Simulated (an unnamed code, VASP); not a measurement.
# Si62As (As-vacancy pair (E centre) in Si): VASP beside the unnamed code, part 4 of 4

Wanted: the spread between two codes on one cell, functional and k mesh. Of the first pair: The structure shown is the start of the unnamed-code relaxation below; VASP solves that cell, so the two are compared at the walk's first step.

VASP 6.6.1 and the unnamed code.

So far. Step 3 (VASP: single point, LDA, start cell, pair 1): The run ends at a pressure of 2.07 GPa, with forces up to 3.7 eV/Å. Step 5 (VASP: single point, LDA, pair 2): The run ends at a pressure of -0.28 GPa, with forces up to 0.35 eV/Å.

## Step 9: VASP: single point, LDA, start cell, pair 3

Level of this step: LDA, spin-polarised from a ferromagnetic start; plane waves and PAW (Si, As) (VASP).

The same cell, functional (in two slightly different forms), mesh and smearing now go to VASP, with its own data sets.

INCAR reads:

```
SYSTEM = Si62As
PREC = Accurate
ENCUT = 400
EDIFF = 1E-06
NELM = 200
ISMEAR = -1
SIGMA = 0.01
LREAL = Auto
ALGO = Normal
GGA = PW92
NBANDS = 176
ISPIN = 2
MAGMOM = 0 0 0 0 0.01 0 0 0 0 0 0 0 0.02 0 0 0 0 0 0.02 0 0.02 -0 0 0.01 0.03 0 0 0 0 0.01 0 0 0 0 0.02 0 0 0 0.02 0.15 0.02 0.01 0 0.01 0 0 0.03 0.01 0 0 0 0 0 0.01 0 -0 0 0 -0 0 -0 0 0
LORBIT = 11
LWAVE = .FALSE.
LCHARG = .FALSE.
ISIF = 2
ISYM = 0
NUPDOWN = 1
LASPH = .TRUE.
GGA_COMPAT = .FALSE.
NCORE = 2
```

POSCAR reads:

```
Si62As
1.0
   10.8039609162      0.0000000000      0.0000000000
    0.0000000000     10.8039609162      0.0000000000
    0.0000000000      0.0000000000     10.8039609162
Si As
62 1
Direct
    0.0001866908      0.9903674217      0.2444733020
    0.9931329815      0.2413575929      0.0012328812
    0.2437849434      0.9988919804      0.9908614997
    0.1214524016      0.1268022914      0.3646301602
    0.1324514232      0.3743490032      0.1332108669
    0.3764829428      0.1353105598      0.1211452920
    0.0103822108      0.0004041111      0.7539259965
    0.0100203991      0.2459696977      0.4974088708
    0.2454062932      0.9961949140      0.4906306160
    0.2403055713      0.2517509107      0.7448698734
    0.1240111854      0.1139373800      0.8750860053
    0.1357530827      0.3776666754      0.6257918788
    0.3731440748      0.1214671184      0.6353653122
    0.3721165812      0.3650863818      0.8790953682
    0.9961956545      0.4919813244      0.2566779000
    0.9931288163      0.7587258102      0.9998849496
    0.2585482326      0.5062223977      0.0034023633
    0.2471030783      0.7606397379      0.2513301391
    0.1216828726      0.6260280884      0.3855501730
    0.1159157285      0.8686162485      0.1247013952
    0.3822091761      0.6304724770      0.1314379061
    0.3732905951      0.8857007235      0.3774369448
    0.9991602154      0.4953674899      0.7600598580
    0.0056141447      0.7428383962      0.4936314599
    0.2608342461      0.5011206577      0.5021746230
    0.2577657418      0.7433536702      0.7543458425
    0.1161145444      0.6253881380      0.8683469028
    0.1196320507      0.8792763204      0.6337329479
    0.3698675912      0.6166669846      0.6302521874
    0.3808637436      0.8832554166      0.8704359515
    0.4889596548      0.0010619254      0.2505905030
    0.4967629041      0.2489473093      0.9894273960
    0.7433032258      0.9989556608      0.0087993654
    0.7491097999      0.2407809525      0.2438695420
    0.6358310673      0.1228289338      0.3761580620
    0.6202604815      0.3839706597      0.1295199058
    0.8843080861      0.1192979140      0.1229475940
    0.8709882489      0.3768900158      0.3648166659
    0.5086681674      0.0044906679      0.7447025274
    0.4903222106      0.2490568062      0.4946318338
    0.7512906667      0.9928713182      0.5084191847
    0.7401880720      0.2450413344      0.7484173687
    0.6211168341      0.1246924170      0.8645984628
    0.6253048352      0.3664982714      0.6178590474
    0.8771849578      0.1354406973      0.6280958486
    0.8851877635      0.3775686558      0.8713976358
    0.4904340215      0.5040510644      0.2460696610
    0.5091056921      0.7544289602      0.0045647148
    0.7505124336      0.4904453136      0.0056401537
    0.7449611362      0.7558762072      0.2579652982
    0.6219129310      0.6223156537      0.3853261810
    0.6222969568      0.8728109138      0.1355483430
    0.8802412443      0.6201643131      0.1164845939
    0.8850890034      0.8792815037      0.3768017148
    0.4988132632      0.4936121152      0.7590084844
    0.4915298233      0.7517480916      0.5069688832
    0.7446031194      0.5071786211      0.4934649469
    0.7452870352      0.7577733818      0.7563818551
    0.6168627461      0.6264034138      0.8824284051
    0.6314212031      0.8773231478      0.6337599750
    0.8784360730      0.6160163899      0.6194454101
    0.8776595060      0.8665239603      0.8816671102
    0.2447840214      0.2566185699      0.2572355659
```

KPOINTS reads:

```
Points of the shifted mesh
1
Reciprocal
 0.2500000000  0.2500000000  0.2500000000 1
```

PAW data sets: Si and As (LDA family, release 64).

Command:

```bash
$ mpirun -np 8 vasp_std
```

Numbers of over 12 decimals in the logs are rounded to 6 here.

The program printed:

```text
[banner, memory and clock lines left out]
running    8 mpi-ranks, on    1 nodes
[...]
[... a notice as in an earlier step ...]

 LDA part: xc-table for (Slater(with rela. corr.)+PW92), standard interpolation
 POSCAR, INCAR and KPOINTS ok, starting setup
[...]
entering main loop
       N       E                     dE             d eps       ncg     rms          rms(c)
DAV:   1     0.529734279182E+03    0.52973E+03   -0.82007E+04   704   0.965E+02
DAV:   2    -0.313617160893E+03   -0.84335E+03   -0.79479E+03   840   0.163E+02
DAV:   3    -0.373234536396E+03   -0.59617E+02   -0.58514E+02   888   0.394E+01
DAV:   4    -0.374651517554E+03   -0.14170E+01   -0.14075E+01   880   0.744E+00
[...]
DAV:  15    -0.365786857530E+03   -0.69958E-05   -0.53616E-05   824   0.117E-02    0.156E-02
DAV:  16    -0.365786856682E+03    0.84760E-06   -0.16905E-05   832   0.543E-03    0.835E-03
DAV:  17    -0.365786856474E+03    0.20830E-06   -0.49306E-06   576   0.312E-03
   1 F= -.36578686E+03 E0= -.36578163E+03  d E =-.104606E-01  mag=     1.0000
```

From OUTCAR (step 9):

```text
  FREE ENERGIE OF THE ION-ELECTRON SYSTEM (eV)
  ---------------------------------------------------
  free  energy   TOTEN  =      -365.7868564738 eV

  energy  without entropy=     -365.7763958262  energy(sigma->0) =     -365.78162615

 magnetization (x)
# of ion       s       p       d       tot
------------------------------------------
    1        0.000   0.000   0.000   0.000
    2        0.000   0.001   0.000   0.001
    3       -0.000  -0.000   0.000  -0.000
    4        0.001   0.001   0.000   0.002
    5        0.001   0.002   0.000   0.003
    6        0.001   0.001   0.000   0.002
    7        0.000   0.001   0.000   0.001
    8        0.000   0.000   0.000   0.001
    9        0.000   0.001   0.000   0.001
   10       -0.000  -0.000   0.000  -0.000
   11        0.000   0.001   0.000   0.001
   12        0.000   0.003   0.000   0.004
   13        0.001   0.015   0.000   0.015
[...]
--------------------------------------------------
tot          0.068   0.324   0.002   0.394

[... 1 part as in an earlier step ...]
```

The run ends at a pressure of 0.79 GPa, with forces up to 3.7 eV/Å.

## Step 10: Comparison

What differs besides the data sets and the points named for the pairs above, as far as they apply: VASP starts from the moments at which the unnamed code ended; the data sets hold 263 valence electrons in the unnamed code (on its default PAW (the set named soft_2) files) and 253 in VASP. Total energies have different zeros and are not compared.

Forces on 10 of the 63 atoms, those with the largest forces and the largest differences (eV/Å; atoms numbered as in POSCAR):

```csv
atom,"unnamed code x, y, z","VASP x, y, z"
Si4,"-0.079, -1.488, 0.221","-0.106, -1.516, 0.251"
Si5,"-1.540, 0.544, -1.731","-1.570, 0.583, -1.765"
Si7,"-2.951, 0.008, -0.134","-2.954, 0.007, -0.136"
Si19,"2.074, -1.594, -2.297","2.075, -1.596, -2.299"
Si23,"0.774, 0.850, -2.728","0.773, 0.850, -2.729"
Si24,"-1.415, 1.808, 2.467","-1.413, 1.808, 2.467"
Si28,"1.598, -1.781, -1.728","1.597, -1.780, -1.729"
Si46,"-2.527, -2.304, 1.480","-2.528, -2.305, 1.478"
Si62,"-1.505, 2.627, -1.313","-1.505, 2.628, -1.315"
As63,"2.558, 0.086, 0.606","2.597, 0.087, 0.618"
```

The forces differ by 6.8 meV/Å r.m.s., which is 0.6 % of the r.m.s. force of 1.198 eV/Å (both taken over all components). Moments aren't recorded for both runs of this pair, so they may hold unlike magnetic states.

## Step 11: Results

```yaml
r_m_s_force_difference_single_point_lda_start_cell_pair_1: 0.58 % of the r.m.s. force
r_m_s_force_difference_single_point_lda_pair_2: 4.0 meV/Å
r_m_s_force_difference_single_point_lda_start_cell_pair_3: 0.56 % of the r.m.s. force
```

The r.m.s. force difference is 4.0 meV/Å (single point, LDA, pair 2), within the 12 meV/Å picked in this series as the mark of a large difference. The data sets hold unlike numbers of valence electrons (264 in the unnamed code and 254 in VASP and 263 in the unnamed code and 253 in VASP), so part of the differences may come from the potentials. Pairs 1 and 3 hold one cell, so they aren't independent. 2 further pairs of this series are not shown here. Such differences can come from data sets, numerical settings and the points named under the comparisons, not from the functional's error against experiment.

[Lines on the potential files, build, host, timing and source positions are cut from VASP's logs without a mark.]

[Logs are printed without paths, hosts, clocks, repeated set-up lines and the standing remarks that a program may print on its own settings, such as how far it seeks lower states.]

[Hosts, paths, dates, database ids (printed as entryN), source tags and the programs' standing remarks are cut or masked in the printed files.]

[VASP runs that did not converge can be left out without a line of their own.]
